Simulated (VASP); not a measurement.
# TePt: how cutoff and mesh change the relaxed cell

Aim: test the relaxed volume of TePt against cutoff and mesh. The starting structure is a measured crystal structure from the Crystallography Open Database. The first relaxation on each setting starts from this cell expanded by 3 % in volume.

Main program and level: VASP 6.6.1; Kohn-Sham DFT with plane waves and PAW; PBEsol.

The database entry behind the starting cell differs from later determinations by our own check (c about 0.8 % long), so it need not match the best structure at ambient conditions.

## 1. Set-up

It takes space group R-3m (No. 166, trigonal). The conventional cell has a = 3.963 Å, b = 3.963 Å, c = 19.980 Å, α = 90.00°, β = 90.00°, γ = 120.00°. Nearest to Pt lie 3 Te at 2.60 Å and 3 Pt at 2.72 Å. Te has 3 Pt at 2.60 Å nearest. Farther neighbours and most contacts between anions are not listed.

Structure file:

```
Pt Te
1.0
    -3.96300    0.00000    0.00000
     1.98150   -3.43206    0.00000
     1.98150    1.14402    6.66000
Pt Te
2 2
Direct
  0.26000 0.63000 0.89000
  0.74000 0.37000 0.11000
  0.80400 0.90200 0.70600
  0.19600 0.09800 0.29400
```

## 2. Reference relaxation

This run starts from the cell of an earlier relaxation, which isn't shown; the restart sets up the plane waves anew.

File INCAR:

```
SYSTEM = TePt
PREC = Accurate
ENCUT = 450
EDIFF = 1E-06
NELM = 100
ISMEAR = 1
SIGMA = 0.15
LREAL = .FALSE.
ALGO = Normal
GGA = PS
NBANDS = 22
LASPH = .TRUE.
LORBIT = 11
LWAVE = .FALSE.
LCHARG = .FALSE.
KPAR = 8
IBRION = 2
NSW = 50
ISIF = 3
EDIFFG = -0.006
```

File POSCAR:

```
TePt
1.0
   -3.9637521621      0.0000000000      0.0000000000
    1.9818760811     -3.4327100667      0.0000000000
    1.9818760811      1.1442366889      6.6031279396
Pt Te
2 2
Direct
    0.2603511904      0.6301755952      0.8905267856
    0.7396488096      0.3698244048      0.1094732144
    0.8030509995      0.9015254997      0.7045764992
    0.1969490005      0.0984745003      0.2954235008
```

File KPOINTS:

```
Automatic mesh
0
Gamma
12 12 12
0 0 0
```

The projector-augmented-wave data sets are Pt and Te (PBE family, release 64).

Run with:

```sh
$ mpirun -np 8 vasp_std
```

The program printed:

```text
[banner, memory and clock lines left out]
running    8 mpi-ranks, on    1 nodes
 distrk:  each k-point on    1 cores,    8 groups
 distr:  one band on    1 cores,    1 groups

 POSCAR found type information on POSCAR PtTe
 POSCAR found :  2 types and       4 ions
|                                                                             |
|           W    W    AA    RRRRR   N    N  II  N    N   GGGG   !!!           |
|           W    W   A  A   R    R  NN   N  II  NN   N  G    G  !!!           |
|           W    W  A    A  R    R  N N  N  II  N N  N  G       !!!           |
|           W WW W  AAAAAA  RRRRR   N  N N  II  N  N N  G  GGG   !            |
|           WW  WW  A    A  R   R   N   NN  II  N   NN  G    G                |
|           W    W  A    A  R    R  N    N  II  N    N   GGGG   !!!           |
|                                                                             |
|     For optimal performance we recommend to set                             |
|       NCORE = 2 up to number-of-cores-per-socket                            |
|     NCORE specifies how many cores store one orbital (NPAR=cpu/NCORE).      |
|     This setting can greatly improve the performance of VASP for DFT.       |
|     The default, NCORE=1 might be grossly inefficient on modern             |
|     multi-core architectures or massively parallel machines. Do your        |
|     Unfortunately you need to use the default for GW and RPA                |
|     calculations (for HF NCORE is supported but not extensively tested      |
|     yet).                                                                   |
|                                                                             |

|                                                                             |
|               ----> ADVICE to this user running VASP <----                  |
|                                                                             |
|     You enforced a specific xc type in the INCAR file but a different       |
|     [... a line on the potential file left out ...]
|     I HOPE YOU KNOW WHAT YOU ARE DOING!                                     |
|                                                                             |

 LDA part: xc-table for (Slater+PW92), standard interpolation
 POSCAR, INCAR and KPOINTS ok, starting setup
 FFT: planning ... GRIDC
 FFT: planning ... GRID_SOFT
 FFT: planning ... GRID
 WAVECAR not read
 entering main loop
       N       E                     dE             d eps       ncg     rms          rms(c)
DAV:   1     0.152674571361E+03    0.15267E+03   -0.12982E+04  8316   0.115E+03
DAV:   2    -0.160386973109E+02   -0.16871E+03   -0.15712E+03  9978   0.226E+02
DAV:   3    -0.230169943485E+02   -0.69783E+01   -0.68217E+01  9984   0.457E+01
DAV:   4    -0.231194908749E+02   -0.10250E+00   -0.10242E+00 10122   0.615E+00
DAV:   5    -0.231211895500E+02   -0.16987E-02   -0.16985E-02 10094   0.751E-01    0.166E+01
DAV:   6    -0.225237363393E+02    0.59745E+00   -0.19495E+00  9126   0.115E+01    0.941E+00
DAV:   7    -0.224043691838E+02    0.11937E+00   -0.39994E-01  8532   0.556E+00    0.315E+00
DAV:   8    -0.223608646408E+02    0.43505E-01   -0.12991E-01  9012   0.307E+00    0.115E+00
DAV:   9    -0.223602619149E+02    0.60273E-03   -0.13030E-02  9672   0.708E-01    0.458E-01
DAV:  10    -0.223596761506E+02    0.58576E-03   -0.33250E-03  9408   0.398E-01    0.102E-01
DAV:  11    -0.223596414376E+02    0.34713E-04   -0.17929E-04  9604   0.825E-02    0.471E-02
DAV:  12    -0.223596413292E+02    0.10843E-06   -0.17458E-05  9876   0.294E-02    0.373E-02
DAV:  13    -0.223596403052E+02    0.10239E-05   -0.23845E-06  6876   0.123E-02    0.127E-02
DAV:  14    -0.223596398817E+02    0.42358E-06   -0.12254E-06  5058   0.714E-03
   1 F= -.22359640E+02 E0= -.22360385E+02  d E =-.223596E+02
[...]
2 F= -.22359642E+02 E0= -.22360386E+02  d E =-.220001E-05
[...]
3 F= -.22359643E+02 E0= -.22360387E+02  d E =-.314459E-05
 curvature:  -0.36 expect dE=-0.585E-05 dE for cont linesearch -0.249E-06
 ZBRENT: interpolating
 opt :   0.5863  next Energy=   -22.359643 (dE=-0.335E-05)
 bond charge predicted
       N       E                     dE             d eps       ncg     rms          rms(c)
DAV:   1    -0.223596442982E+02   -0.72349E-06   -0.36297E-05  8652   0.391E-02    0.742E-03
DAV:   2    -0.223596432408E+02    0.10574E-05   -0.53493E-06  8832   0.212E-02    0.461E-03
DAV:   3    -0.223596431178E+02    0.12307E-06   -0.39370E-07  4374   0.563E-03
   4 F= -.22359643E+02 E0= -.22360387E+02  d E =-.323612E-05
 curvature:  -0.29 expect dE=-0.273E-05 dE for cont linesearch -0.550E-08
 trial: gam= 0.68308 g(F)=  0.128E-05 g(S)=  0.804E-05 ort = 0.492E-06 (trialstep = 0.740E+00)
 search vector abs. value=  0.160E-04
 reached required accuracy - stopping structural energy minimisation
```

It took 82 s on 8 MPI ranks of Intel Xeon Platinum 8259CL at 2.50GHz (Skylake/Cascade Lake), shared host; peak memory 3.4 GiB.

The logs omit lines about the potential files and the build; timing stands in the text.

OUTCAR, selected parts (step 2):

```text
ion  position               nearest neighbor table
   1  0.260  0.630  0.891-   3 2.60   3 2.60   3 2.60   2 2.71   2 2.71   2 2.71   4 3.52   4 3.52
                             4 3.52
   2  0.740  0.370  0.109-   4 2.60   4 2.60   4 2.60   1 2.71   1 2.71   1 2.71   3 3.52   3 3.52
                             3 3.52
   3  0.803  0.902  0.705-   1 2.60   1 2.60   1 2.60   2 3.52   2 3.52   2 3.52   4 3.54   4 3.54
                             4 3.54
   4  0.197  0.098  0.295-   2 2.60   2 2.60   2 2.60   1 3.52   1 3.52   1 3.52   3 3.54   3 3.54
                             3 3.54

  LATTYP: Found a trigonal (rhomboedric) cell.
 ALAT       =     6.9884482532
 COS(alpha) =     0.8391498461

 Subroutine GETGRP returns: Found 12 space group operations
 (whereof 12 operations were pure point group operations)

The static configuration has the point symmetry D_3d.

 Found    189 irreducible k-points:

   k-points           NKPTS =    189   k-points in BZ     NKDIM =    189   number of bands    NBANDS=     22

   dimension x,y,z NGX =    28 NGY =   28 NGZ =   48
   dimension x,y,z NGXF=    56 NGYF=   56 NGZF=   96

   ENCUT  =  450.0 eV  33.07 Ry    5.75 a.u.   6.86  6.86 12.09*2*pi/ulx,y,z

   NELECT =      32.0000    total number of electrons

 k-points in reciprocal lattice and weights: Automatic mesh
   0.00000000  0.00000000  0.00000000       0.001
   0.08333333  0.00000000  0.00000000       0.003
   0.16666667  0.00000000 -0.00000000       0.003
   0.25000000  0.00000000  0.00000000       0.003
   0.33333333  0.00000000  0.00000000       0.003
   0.41666667  0.00000000  0.00000000       0.003
   0.50000000  0.00000000  0.00000000       0.002
   0.00000000  0.08333333  0.00000000       0.003
   0.08333333  0.08333333  0.00000000       0.007
[...]
0.08333333  0.08333333  0.41666667       0.003
   0.00000000  0.00000000  0.50000000       0.001

 average (electrostatic) potential at core
       1 -65.4379       2 -65.4379       3 -86.3815       4 -86.3815

 E-fermi :   8.3744

 k-point     1 :       0.0000    0.0000    0.0000
  band No.  band energies     occupation
    ...
      9       5.3475      2.00000
     10       5.3475      2.00000
     11       6.4753      2.00000
     12       6.4753      2.00000
     13       6.6792      2.00000
     14       9.0234     -0.00000
     15       9.0234     -0.00000
     16       9.3050     -0.00000
     17       9.6420     -0.00000
     18      11.2688     -0.00000
    ...

 k-point     2 :       0.0833    0.0000    0.0000
  band No.  band energies     occupation
    ...
     10       5.2135      2.00000
     11       6.4658      2.00000
     12       6.4893      2.00000
     13       6.7280      2.00000
     14       8.0879      2.02115
     15       9.1240     -0.00000
     16       9.6547     -0.00000
     17      10.1257     -0.00000
     18      10.8590     -0.00000
     19      10.8705     -0.00000
    ...

 k-point     3 :       0.1667    0.0000   -0.0000
  band No.  band energies     occupation
    ...
     10       4.9266      2.00000
     11       6.4142      2.00000
     12       6.4506      2.00000
     13       6.7036      2.00000
     14       6.9602      2.00000
     15       9.2925     -0.00000
     16       9.6305     -0.00000
     17      10.1073     -0.00000
     18      10.1259     -0.00000
     19      10.8649     -0.00000
    ...

  Total       -0.0182485     -0.0182485      0.0008812      0.0000000      0.0000000      0.0000000
  in kB       -0.3253441     -0.3253441      0.0157101      0.0000000      0.0000000      0.0000000
  external PRESSURE =      -0.2116594 kB  Pullay stress =       0.0000000 kB

  energy-cutoff  :      450.00
  volume of cell :       89.87
      direct lattice vectors                 reciprocal lattice vectors
    -3.963854638  0.000000000 -0.000000000    -0.252279685 -0.145653744  0.100944006
     1.981927319 -3.432798814  0.000000000    -0.000000000 -0.291307488  0.050472003
     1.981927319  1.144266271  6.604321461    -0.000000000 -0.000000000  0.151416009

 POSITION                                       TOTAL-FORCE (eV/Angst)
 -----------------------------------------------------------------------------------
      1.98193     -1.14427      5.88148         0.000000      0.000000      0.003623
     -1.98193     -1.14427      0.72284        -0.000000     -0.000000     -0.003623
     -0.00000     -2.28853      4.65313         0.000000      0.000000      0.000304
      0.00000     -0.00000      1.95119        -0.000000     -0.000000     -0.000304
 -----------------------------------------------------------------------------------
    total drift:                               -0.000000      0.000000      0.000000

  FREE ENERGIE OF THE ION-ELECTRON SYSTEM (eV)
  ---------------------------------------------------
  free  energy   TOTEN  =       -22.3596431178 eV

  energy  without entropy=      -22.3618760654  energy(sigma->0) =      -22.36038743

 reached required accuracy - stopping structural energy minimisation

 total charge
# of ion       s       p       d       tot
------------------------------------------
    1        0.684   0.595   8.137   9.417
    2        0.684   0.595   8.137   9.417
    3        1.393   1.844   0.090   3.326
    4        1.393   1.844   0.090   3.326
--------------------------------------------------
tot          4.154   4.878  16.454  25.486

[... 3 further parts left out ...]
```

The PAW data sets were made with PBE, which is usual practice but a small mismatch for other functionals. The run keeps the 12 symmetry operations of its start, so it cannot find a distortion of lower symmetry.

The reference relaxation ends at 22.466 Å³ an atom.

## 3. Relaxation with a cutoff of 230 eV

Against step 2 the input has ENCUT = 230. This run starts from the cell of an earlier relaxation, which isn't shown; the restart sets up the plane waves anew.

Edit INCAR of step 2 so:

```diff
@@ -2,3 +2,3 @@
 PREC = Accurate
-ENCUT = 450
+ENCUT = 230
 EDIFF = 1E-06
```

File POSCAR:

```
TePt
1.0
   -3.9531851058      0.0000000000      0.0000000000
    1.9765925530     -3.4235587275      0.0000000000
    1.9765925530      1.1411862425      6.5671923915
Pt Te
2 2
Direct
    0.2599732947      0.6299866474      0.8899599421
    0.7400267053      0.3700133526      0.1100400579
    0.8015760348      0.9007880174      0.7023640523
    0.1984239652      0.0992119826      0.2976359477
```

KPOINTS is that of step 2.

Run with:

```sh
$ mpirun -np 8 vasp_std
```

The program printed:

```text
[banner, memory and clock lines left out]
running    8 mpi-ranks, on    1 nodes
[...]
[... a notice as in an earlier step ...]

 [... a notice as in an earlier step ...]

 LDA part: xc-table for (Slater+PW92), standard interpolation
 POSCAR, INCAR and KPOINTS ok, starting setup
[...]
entering main loop
       N       E                     dE             d eps       ncg     rms          rms(c)
DAV:   1     0.929874655258E+02    0.92987E+02   -0.86599E+03  8370   0.659E+02
DAV:   2    -0.191336483339E+02   -0.11212E+03   -0.10458E+03 10290   0.168E+02
DAV:   3    -0.230607474269E+02   -0.39271E+01   -0.38780E+01  9998   0.321E+01
DAV:   4    -0.231081730179E+02   -0.47426E-01   -0.47405E-01  9338   0.392E+00
[...]
DAV:  12    -0.223494754705E+02    0.36255E-06   -0.15469E-05  9714   0.268E-02    0.426E-02
DAV:  13    -0.223494743118E+02    0.11587E-05   -0.33089E-06  8136   0.137E-02    0.111E-02
DAV:  14    -0.223494736972E+02    0.61460E-06   -0.11550E-06  5022   0.741E-03
   1 F= -.22349474E+02 E0= -.22350203E+02  d E =-.223495E+02
[... from here on, the cycles between the ionic steps are left out ...]
   2 F= -.22346813E+02 E0= -.22347571E+02  d E =0.266021E-02
   3 F= -.22350388E+02 E0= -.22351127E+02  d E =-.914161E-03
   4 F= -.22350690E+02 E0= -.22351424E+02  d E =-.301856E-03
   5 F= -.22350907E+02 E0= -.22351622E+02  d E =-.519310E-03
   6 F= -.22350999E+02 E0= -.22351700E+02  d E =-.914291E-04
   7 F= -.22351006E+02 E0= -.22351703E+02  d E =-.987832E-04
   8 F= -.22351014E+02 E0= -.22351694E+02  d E =-.807919E-05
   9 F= -.22351034E+02 E0= -.22351722E+02  d E =-.279627E-04
  10 F= -.22351033E+02 E0= -.22351723E+02  d E =-.274179E-04
  11 F= -.22351034E+02 E0= -.22351722E+02  d E =-.279391E-04
[...]
reached required accuracy - stopping structural energy minimisation
```

The job ended after 74 s (8 MPI ranks; peak memory 1.9 GiB).

OUTCAR, selected parts (step 3):

```text
  Total       -0.0238200     -0.0238200      0.0075981      0.0000000      0.0000000      0.0000000
  in kB       -0.4326072     -0.4326072      0.1379932      0.0000000      0.0000000      0.0000000
  external PRESSURE =      -0.2424071 kB  Pullay stress =       0.0000000 kB

 POSITION                                       TOTAL-FORCE (eV/Angst)
 -----------------------------------------------------------------------------------
      1.97543     -1.14052      5.80513         0.000000     -0.000000      0.002704
     -1.97543     -1.14052      0.72080        -0.000000      0.000000     -0.002704
      0.00000     -2.28104      4.57572        -0.000000      0.000000     -0.004717
     -0.00000     -0.00000      1.95021         0.000000     -0.000000      0.004717
 -----------------------------------------------------------------------------------
    total drift:                               -0.000000      0.000000      0.000000

  FREE ENERGIE OF THE ION-ELECTRON SYSTEM (eV)
  ---------------------------------------------------
  free  energy   TOTEN  =       -22.3510338914 eV

  energy  without entropy=      -22.3530989491  energy(sigma->0) =      -22.35172224

[... 2 parts as in an earlier step ...]

[... 2 further parts left out ...]
[key lines of the parts left out:]
E-fermi :   8.6408
```

Logs of long relaxations may skip ionic steps without a mark.

With a cutoff of 230 eV the cell ends at 22.055 Å³ an atom, -1.83 % from the reference, a by -0.3 % and c by -1.2 %.

## 4. Relaxation with a 6×6×6 mesh

Against step 2 the input has a 6×6×6 mesh. This run starts from the cell of an earlier relaxation, which isn't shown; the restart sets up the plane waves anew.

Edit INCAR of step 3 so:

```diff
@@ -2,3 +2,3 @@
 PREC = Accurate
-ENCUT = 230
+ENCUT = 450
 EDIFF = 1E-06
```

File POSCAR:

```
TePt
1.0
   -3.9680948791      0.0000000000      0.0000000000
    1.9840474396     -3.4364709699      0.0000000000
    1.9840474396      1.1454903233      6.6280837075
Pt Te
2 2
Direct
    0.2609930060      0.6304965030      0.8914895090
    0.7390069940      0.3695034970      0.1085104910
    0.8044225707      0.9022112853      0.7066338560
    0.1955774293      0.0977887147      0.2933661440
```

File KPOINTS:

```
Automatic mesh
0
Gamma
6 6 6
0 0 0
```

Run with:

```sh
$ mpirun -np 8 vasp_std
```

The program printed:

```text
[... set-up lines as in an earlier step ...]
 entering main loop
       N       E                     dE             d eps       ncg     rms          rms(c)
DAV:   1     0.151899946936E+03    0.15190E+03   -0.12984E+04  1408   0.114E+03
DAV:   2    -0.160725919677E+02   -0.16797E+03   -0.15639E+03  1688   0.227E+02
DAV:   3    -0.230148227579E+02   -0.69422E+01   -0.68182E+01  1664   0.459E+01
DAV:   4    -0.231145369086E+02   -0.99714E-01   -0.99660E-01  1696   0.615E+00
[...]
DAV:  11    -0.223525959159E+02    0.38711E-04   -0.19755E-04  1644   0.834E-02    0.462E-02
DAV:  12    -0.223525966692E+02   -0.75327E-06   -0.16842E-05  1668   0.285E-02    0.350E-02
DAV:  13    -0.223525958430E+02    0.82618E-06   -0.19628E-06  1150   0.111E-02
   1 F= -.22352596E+02 E0= -.22350493E+02  d E =-.223526E+02
[...]
reached required accuracy - stopping structural energy minimisation
```

Elapsed: 10 s, on 8 MPI ranks; peak memory 1.8 GiB.

From OUTCAR (step 4):

```text
  Total       -0.0020505     -0.0020505      0.0102836      0.0000000      0.0000000      0.0000000
  in kB       -0.0363479     -0.0363479      0.1822951      0.0000000      0.0000000      0.0000000
  external PRESSURE =       0.0365331 kB  Pullay stress =       0.0000000 kB

 POSITION                                       TOTAL-FORCE (eV/Angst)
 -----------------------------------------------------------------------------------
      1.98405     -1.14549      5.90887         0.000000      0.000000      0.005195
     -1.98405     -1.14549      0.71922        -0.000000     -0.000000     -0.005195
     -0.00000     -2.29098      4.68363        -0.000000     -0.000000     -0.005390
      0.00000     -0.00000      1.94446         0.000000      0.000000      0.005390
 -----------------------------------------------------------------------------------
    total drift:                                0.000000     -0.000000      0.000000

  FREE ENERGIE OF THE ION-ELECTRON SYSTEM (eV)
  ---------------------------------------------------
  free  energy   TOTEN  =       -22.3525958430 eV

  energy  without entropy=      -22.3462874199  energy(sigma->0) =      -22.35049304

[... 1 part as in an earlier step ...]

[... 3 further parts left out ...]
[key lines of the parts left out:]
E-fermi :   8.3346
```

With a 6×6×6 mesh the cell ends at 22.596 Å³ an atom, +0.57 % from the reference, a by +0.1 % and c by +0.4 %.

(Continued in part 2 of 2.)

[Lines on the potential files, build, host, timing and source positions are cut from VASP's logs without a mark.]

[Logs are printed without paths, hosts, clocks, repeated set-up lines and the standing remarks that a program may print on its own settings, such as how far it seeks lower states.]

[Hosts, paths, dates, database ids (printed as entryN), source tags and the programs' standing remarks are cut or masked in the printed files.]
